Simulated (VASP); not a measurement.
# ZrPt3 (Pm-3m) in VASP: further runs

ZrPt3 is run at these levels: r2SCAN; tasks: single point.

Program: VASP 6.6.1. These are calculated values, not measurements. Logs are shortened: lines on timing, memory, paths and dates and some standing lists are left out, and cuts for length are marked.

## Step 1: The cell of the first run

Symmetry: Pm-3m, No. 221, cubic system. The conventional cell has a = 4.049 Å, b = 4.049 Å, c = 4.049 Å, α = 90.00°, β = 90.00°, γ = 90.00°. Within 3.8 Å of Zr (site symmetry m-3m) lie 12 Pt at 2.86 Å. Within 3.8 Å of Pt (site symmetry 4/mmm) lie 4 Zr at 2.86 Å and 8 Pt at 2.86 Å.

## Step 2: Single point, r2SCAN

POSCAR

```
ZrPt3
1.0
    4.0486470200      0.0000000000      0.0000000000
    0.0000000000      4.0486470200      0.0000000000
    0.0000000000      0.0000000000      4.0486470200
Zr Pt
1 3
Direct
    0.0000000000      0.0000000000      0.0000000000
    0.0000000000      0.5000000000      0.5000000000
    0.5000000000      0.0000000000      0.5000000000
    0.5000000000      0.5000000000      0.0000000000
```

INCAR.step1

```
SYSTEM = ZrPt3
PREC = Accurate
ENCUT = 520
ISMEAR = -1
SIGMA = 0.1
LREAL = .FALSE.
LASPH = .TRUE.
NELM = 60
NBANDS = 29
GGA = PE
ALGO = Normal
EDIFF = 1E-4
LWAVE = .TRUE.
LCHARG = .FALSE.
```

INCAR.step2

```
SYSTEM = ZrPt3
PREC = Accurate
ENCUT = 520
EDIFF = 1E-6
ISMEAR = -1
SIGMA = 0.1
LREAL = .FALSE.
LASPH = .TRUE.
NELM = 60
ALGO = Normal
ISIF = 2
LWAVE = .FALSE.
LCHARG = .FALSE.
METAGGA = R2SCAN
LMIXTAU = .TRUE.
NBANDS = 29
ISTART = 1
```

KPOINTS

```
regular mesh
0
G
  8 8 8
  0 0 0
```

Potentials or basis: VASP PAW PBE potentials, release 64 (Zr_sv, Pt).

On the command line:

```
cat potpaw_PBE.64/Zr_sv/POTCAR potpaw_PBE.64/Pt/POTCAR > POTCAR
cp INCAR.step1 INCAR
mpirun -np 1 vasp_std > vasp.out
cp INCAR.step2 INCAR
mpirun -np 1 vasp_std > vasp.out
```

OUTCAR:

```text
SYSTEM = ZrPt3
   PREC = Accurate
   ENCUT = 520
   EDIFF = 1E-6
   ISMEAR = -1
   LREAL = .FALSE.
   LASPH = .TRUE.
   NELM = 60
   ISIF = 2
   METAGGA = R2SCAN
   ISTART = 1

 ion  position               nearest neighbor table
   1  0.000  0.000  0.000-   2 2.86   3 2.86   4 2.86   2 2.86   3 2.86   2 2.86   4 2.86   2 2.86
                             3 2.86   4 2.86   3 2.86   4 2.86
   2  0.000  0.500  0.500-   1 2.86   3 2.86   4 2.86   1 2.86   4 2.86   1 2.86   3 2.86   1 2.86
                             3 2.86   4 2.86   4 2.86   3 2.86
   3  0.500  0.000  0.500-   1 2.86   2 2.86   4 2.86   1 2.86   4 2.86   2 2.86   4 2.86   4 2.86
                             1 2.86   2 2.86   1 2.86   2 2.86
   4  0.500  0.500  0.000-   1 2.86   2 2.86   3 2.86   2 2.86   3 2.86   1 2.86   3 2.86   3 2.86
                             1 2.86   2 2.86   2 2.86   1 2.86

  LATTYP: Found a simple cubic cell.
 ALAT       =     4.0486470200

  Lattice vectors:

 A1 = (   4.0486470200,   0.0000000000,   0.0000000000)
 A2 = (   0.0000000000,   4.0486470200,   0.0000000000)
 A3 = (   0.0000000000,   0.0000000000,   4.0486470200)

Analysis of symmetry for initial positions (statically):
=====================================================================
 Subroutine PRICEL returns:
 Original cell was already a primitive cell.

 Routine SETGRP: Setting up the symmetry group for a
 simple cubic supercell.

 Subroutine GETGRP returns: Found 48 space group operations
 (whereof 48 operations were pure point group operations)
 out of a pool of 48 trial point group operations.

The static configuration has the point symmetry O_h .

Analysis of symmetry for dynamics (positions and initial velocities):
=====================================================================
 Subroutine PRICEL returns:
 Original cell was already a primitive cell.

 Routine SETGRP: Setting up the symmetry group for a
 simple cubic supercell.

 Subroutine GETGRP returns: Found 48 space group operations
 (whereof 48 operations were pure point group operations)
 out of a pool of 48 trial point group operations.

The dynamic configuration has the point symmetry O_h .

 Subroutine INISYM returns: Found 48 space group operations
 (whereof 48 operations are pure point group operations),
 and found     1 'primitive' translations

----------------------------------------------------------------------------------------

[... 95 lines left out ...]
   NELM   =     60;   NELMIN=  2; NELMDL=  0     # of ELM steps
   EDIFF  = 0.1E-05   stopping-criterion for ELM
   LREAL  =      F    real-space projection
   EDIFFG = 0.1E-04   stopping-criterion for IOM
   NSW    =      0    number of steps for IOM
   IBRION =     -1    ionic relax: 0-MD 1-quasi-New 2-CG
   NFREE  =      0    steps in history (QN), initial steepest desc. (CG)
   ISIF   =      2    stress and relaxation
   ISYM   =      2    0-nonsym 1-usesym 2-fastsym
   POTIM  = 0.5000    time-step for ionic-motion
   TEBEG  =    0.0;   TEEND  =   0.0 temperature during run
   PSTRESS=    0.0 pullay stress
   NELECT =      42.0000    total number of electrons
   NUPDOWN=      -1.0000    fix difference up-down
   EMIN   =  10.00;   EMAX   =-10.00  energy-range for DOS
   EFERMI =   0.00;   METHOD = LEGACY
   ISMEAR =    -1;   SIGMA  =   0.10  broadening in eV -4-tet -1-fermi 0-gaus
   EFERMI_NEDOS =   21; number of points for ismear=-14 and -15
   IALGO  =     38    algorithm
   IMIX   =      4    mixing-type and parameters
     AMIX     =   0.40;   BMIX     =  1.00
     AMIX_MAG =   1.60;   BMIX_MAG =  1.00
  volume/ion in A,a.u.               =      16.59       111.96
  Fermi-wavevector in a.u.,A,eV,Ry     =   1.405556  2.656115 26.879485  1.975586
  Thomas-Fermi vector in A             =   2.528005
   LORBIT       =      0    0 simple, 1 ext, 2 COOP (PROOUT), +10 PAW based schemes
   METAGGA = R2SCAN    functional components
   LHFCALC =     F    Hartree Fock is set to
   AEXX    =    0.0000 exact exchange contribution
   IVDW    =     0    specifies the selected vdW correction
   LEPSILON=     F    determine dielectric tensor
   LRPA    =     F    only Hartree local field effects (RPA)
 non-spin polarized calculation
  energy-cutoff  :      520.00
  volume of cell :       66.36
 maximum number of plane-waves:      1806
   NGX = 15   NGY = 15   NGZ = 15

 number of electron      41.9999994 magnetization

 Free energy of the ion-electron system (eV)
  ---------------------------------------------------
  ext. energy  EPLUGINS =         0.00000000
  ---------------------------------------------------
  free energy    TOTEN  =      -181.69801430 eV

  energy without entropy =     -181.67494783  energy(sigma->0) =     -181.68648107

 E-fermi :  11.5294     XC(G=0): -13.9673

 val. band max:       11.3698273619   @ k =   0.1250   0.1250   0.1250
 cond. band min:      11.5440008939   @ k =   0.5000   0.0000   0.0000
 fundamental gap:      0.1741735319
 Fermi energy:        11.5294455888

 k-point     1 :       0.0000    0.0000    0.0000
  band No.  band energies     occupation
      1     -40.4007      2.00000
      2     -17.6984      2.00000
      3     -17.6984      2.00000
      4     -17.6984      2.00000
      5       1.3797      2.00000
      6       4.1177      2.00000
[... 757 lines left out ...]
     28      16.2198      0.00000
     29      18.9940      0.00000

 [... further k-points ...]

------------------------ aborting loop because EDIFF is reached ----------------------------------------

  FORCE on cell =-STRESS in cart. coord.  units (eV):
  Direction    XX          YY          ZZ          XY          YZ          ZX
  --------------------------------------------------------------------------------------
  -------------------------------------------------------------------------------------
  Total       -1.7423775     -1.7423775     -1.7423775     -0.0000000     -0.0000000      0.0000000
  in kB      -42.0652127    -42.0652127    -42.0652127     -0.0000000     -0.0000000      0.0000000
  external PRESSURE =     -42.0652127 kB  Pullay stress =       0.0000000 kB

 VOLUME and BASIS-vectors are now :
 -----------------------------------------------------------------------------
  energy-cutoff  :      520.00
  volume of cell :       66.36
      direct lattice vectors                 reciprocal lattice vectors
     4.048647020  0.000000000  0.000000000     0.246996094  0.000000000  0.000000000
     0.000000000  4.048647020  0.000000000     0.000000000  0.246996094  0.000000000
     0.000000000  0.000000000  4.048647020     0.000000000  0.000000000  0.246996094

 POSITION                                       TOTAL-FORCE (eV/Angst)
 -----------------------------------------------------------------------------------
      0.00000      0.00000      0.00000         0.000000      0.000000      0.000000
      0.00000      2.02432      2.02432         0.000000      0.000000      0.000000
      2.02432      0.00000      2.02432         0.000000      0.000000      0.000000
      2.02432      2.02432      0.00000         0.000000      0.000000      0.000000
 -----------------------------------------------------------------------------------
    total drift:                                0.000000      0.000000     -0.000000

  FREE ENERGIE OF THE ION-ELECTRON SYSTEM (eV)
  ---------------------------------------------------
  free  energy   TOTEN  =      -181.6980143001 eV

  energy  without entropy=     -181.6749478306  energy(sigma->0) =     -181.68648107
```

OSZICAR.step1:

```text
N       E                     dE             d eps       ncg     rms          rms(c)
DAV:   1     0.304702719801E+03    0.30470E+03   -0.22267E+04  2030   0.143E+03
DAV:   2    -0.193600339062E+02   -0.32406E+03   -0.31062E+03  2240   0.348E+02
DAV:   3    -0.323580822013E+02   -0.12998E+02   -0.12768E+02  2818   0.630E+01
DAV:   4    -0.326973282552E+02   -0.33925E+00   -0.33853E+00  2716   0.867E+00
DAV:   5    -0.327028902572E+02   -0.55620E-02   -0.55616E-02  2481   0.971E-01    0.214E+01
DAV:   6    -0.312454144504E+02    0.14575E+01   -0.27879E+00  2125   0.109E+01    0.938E+00
DAV:   7    -0.309963034280E+02    0.24911E+00   -0.89871E-01  2516   0.558E+00    0.290E+00
DAV:   8    -0.309659546677E+02    0.30349E-01   -0.12505E-01  2270   0.214E+00    0.184E+00
DAV:   9    -0.309640592179E+02    0.18954E-02   -0.24779E-02  2214   0.106E+00    0.599E-01
DAV:  10    -0.309631777146E+02    0.88150E-03   -0.17131E-03  2247   0.289E-01    0.592E-02
DAV:  11    -0.309631778632E+02   -0.14861E-06   -0.13726E-04  1674   0.705E-02
   1 F= -.30963178E+02 E0= -.30950460E+02  d E =-.254358E-01
```

It took 2.9 min on 1 thread of Intel Xeon Platinum 8259CL at 2.50GHz (Skylake/Cascade Lake), shared host; peak memory 0.2 GiB.

What came out:

```
Free energy            : -181.6980 eV
Pressure               : -4.2 GPa
Band gap on the k mesh : zero (bands 21 and 22 overlap by 1.96 eV)
```

Caveat: the cell stands under tension; the PAW data sets were made with another functional, which shifts forces and pressure a little; spin-orbit coupling is left out, which moves the levels of the heavy elements.

## Step 3: Single point, r2SCAN

This run uses another cell than the first one, of 16.92 Å³/atom.

POSCAR

```
ZrPt3
1.0
    4.0749376700      0.0000000000      0.0000000000
    0.0000000000      4.0749376700      0.0000000000
    0.0000000000      0.0000000000      4.0749376700
Zr Pt
1 3
Direct
    0.0000000000      0.0000000000      0.0000000000
    0.0000000000      0.5000000000      0.5000000000
    0.5000000000      0.0000000000      0.5000000000
    0.5000000000      0.5000000000      0.0000000000
```

INCAR.step1

```
SYSTEM = ZrPt3
ALGO = Normal ; EDIFF = 1E-4
ENCUT = 520 ; GGA = PE
ISMEAR = -1 ; LASPH = .True.
LCHARG = .False. ; LREAL = .False.
LWAVE = .True. ; NBANDS = 29
NELM = 80 ; PREC = Accurate
SIGMA = 0.1
```

INCAR.step2

```
SYSTEM = ZrPt3
ALGO = Normal ; EDIFF = 1E-6
ENCUT = 520 ; ISIF = 2
ISMEAR = -1 ; ISTART = 1
LASPH = .True. ; LCHARG = .True.
LELF = .True. ; LMIXTAU = .True.
LREAL = .False. ; LVHAR = .True.
LWAVE = .False. ; METAGGA = R2SCAN
NBANDS = 29 ; NELM = 80
PREC = Accurate ; SIGMA = 0.1
```

KPOINTS

```
k-points
0
Gamma
  8 8 8
  0 0 0
```

Potentials or basis: VASP PAW PBE potentials, release 64 (Zr_sv, Pt).

On the command line:

```
cat potpaw_PBE.64/Zr_sv/POTCAR potpaw_PBE.64/Pt/POTCAR > POTCAR
cp INCAR.step1 INCAR
mpirun -np 1 vasp_std > vasp.out
cp INCAR.step2 INCAR
mpirun -np 1 vasp_std > vasp.out
```

Wall time 2.9 min (1 thread of Intel Xeon Platinum 8259CL at 2.50GHz (Skylake/Cascade Lake), shared host); peak memory 0.21 GiB.

The run converged. Its results:

| Item | Value |
| --- | --- |
| Free energy | -181.6473 eV |
| Pressure | -8.3 GPa |
| Band gap on the k mesh | zero (bands 21 and 22 overlap by 1.95 eV) |

Levels at points of the mesh, in eV from the Fermi level:
```
           k point  band 18  band 19  band 20  band 21  band 22  band 23  band 24  band 25
(0.00, 0.00, 0.00)    -0.63    -0.63    -0.63     1.50     1.50     1.50     2.04     2.04
(0.50, 0.00, 0.00)    -3.01    -3.01    -1.91    -0.62     0.03     0.03     1.26     1.50
(0.50, 0.50, 0.00)    -3.34    -2.88    -2.84    -2.54     0.74     0.74     0.76     0.76
(0.50, 0.50, 0.50)    -1.08    -1.08    -1.03    -0.45    -0.45    -0.45     1.26     1.26
```

Caveat: the cell stands under tension; the PAW data sets were made with another functional, which shifts forces and pressure a little; spin-orbit coupling is left out, which moves the levels of the heavy elements.

## Step 4: Single point, r2SCAN

This run uses another cell than the first one, of 17.24 Å³/atom.

POSCAR

```
ZrPt3
1.0
    4.1008933800      0.0000000000      0.0000000000
    0.0000000000      4.1008933800      0.0000000000
    0.0000000000      0.0000000000      4.1008933800
Zr Pt
1 3
Direct
    0.0000000000      0.0000000000      0.0000000000
    0.0000000000      0.5000000000      0.5000000000
    0.5000000000      0.0000000000      0.5000000000
    0.5000000000      0.5000000000      0.0000000000
```

INCAR.step1

```
SYSTEM = ZrPt3
PREC     = Accurate       ! precision mode
ENCUT    = 520            ! plane-wave cutoff, eV
ISMEAR   = -1             ! smearing method
SIGMA    = 0.1            ! smearing width, eV
LREAL    = .FALSE.        ! projectors in reciprocal space
LASPH    = .TRUE.         ! aspherical terms in the spheres
NELM     = 60             ! most SCF steps
NBANDS   = 29             ! bands
GGA      = PE             ! functional
ALGO     = Normal         ! electronic algorithm
EDIFF    = 1E-4           ! SCF threshold, eV
LWAVE    = .TRUE.         ! write WAVECAR
LCHARG   = .FALSE.        ! write CHGCAR
```

INCAR.step2

```
SYSTEM = ZrPt3
PREC     = Accurate       ! precision mode
ENCUT    = 520            ! plane-wave cutoff, eV
EDIFF    = 1E-6           ! SCF threshold, eV
ISMEAR   = -1             ! smearing method
SIGMA    = 0.1            ! smearing width, eV
LREAL    = .FALSE.        ! projectors in reciprocal space
LASPH    = .TRUE.         ! aspherical terms in the spheres
NELM     = 60             ! most SCF steps
ALGO     = Normal         ! electronic algorithm
ISIF     = 2              ! what is computed and relaxed
LWAVE    = .FALSE.        ! write WAVECAR
LCHARG   = .FALSE.        ! write CHGCAR
METAGGA  = R2SCAN         ! meta-GGA
LMIXTAU  = .TRUE.       
NBANDS   = 29             ! bands
ISTART   = 1
```

KPOINTS

```
regular mesh
0
G
  8 8 8
  0 0 0
```

On the command line:

```
cat potpaw_PBE.64/Zr_sv/POTCAR potpaw_PBE.64/Pt/POTCAR > POTCAR
cp INCAR.step1 INCAR
mpirun -np 1 vasp_std > vasp.out
cp INCAR.step2 INCAR
mpirun -np 1 vasp_std > vasp.out
```

Run time: 2.9 min. Hardware: 1 thread of Intel Xeon Platinum 8259CL at 2.50GHz (Skylake/Cascade Lake), shared host; peak memory 0.21 GiB.

It converged, with:

```yaml
Free_energy: -181.5655 eV
Pressure: -11.9 GPa
Band_gap_on_the_k_mesh: zero (bands 21 and 22 overlap by 1.93 eV)
```

Levels at points of the mesh, in eV from the Fermi level:
| k point | band 17 | band 18 | band 19 | band 20 | band 21 | band 22 | band 23 | band 24 | band 25 | band 26 |
| --- | --- | --- | --- | --- | --- | --- | --- | --- | --- | --- |
| (0.00, 0.00, 0.00) | -1.20 | -0.63 | -0.63 | -0.63 | 1.50 | 1.50 | 1.50 | 1.98 | 1.98 | 3.48 |
| (0.50, 0.00, 0.00) | -3.01 | -2.94 | -2.94 | -1.88 | -0.63 | 0.04 | 0.04 | 1.23 | 1.48 | 3.32 |
| (0.50, 0.50, 0.00) | -3.26 | -3.26 | -2.82 | -2.76 | -2.48 | 0.71 | 0.71 | 0.74 | 0.74 | 1.44 |
| (0.50, 0.50, 0.50) | -1.07 | -1.07 | -1.07 | -0.95 | -0.43 | -0.43 | -0.43 | 1.21 | 1.21 | 1.21 |

Caveat: the cell stands under tension; the PAW data sets were made with another functional, which shifts forces and pressure a little; spin-orbit coupling is left out, which moves the levels of the heavy elements.

## Step 5: The runs side by side

| cell | gap on the mesh (eV) | pressure (GPa) |
| --- | --- | --- |
| a = 4.049 Å, 4 atoms | none | -4.2 |
| a = 4.075 Å, 4 atoms | none | -8.3 |
| a = 4.101 Å, 4 atoms | none | -11.9 |

Alike in all rows: task single point; level r2SCAN; potentials or basis VASP PAW PBE potentials, release 64 (Zr_sv, Pt); no spin polarisation; k mesh 8 × 8 × 8; cutoff (eV) 520; smearing fermi-dirac 0.1 eV.

Caveats: the cell stands under tension; the PAW data sets were made with another functional, which shifts forces and pressure a little; spin-orbit coupling is left out, which moves the levels of the heavy elements.

Total energies depend on the potentials used, so only differences within one code and one set of settings carry meaning.

The gap in the log of VASP goes by the Fermi energy; the results here count the filled bands.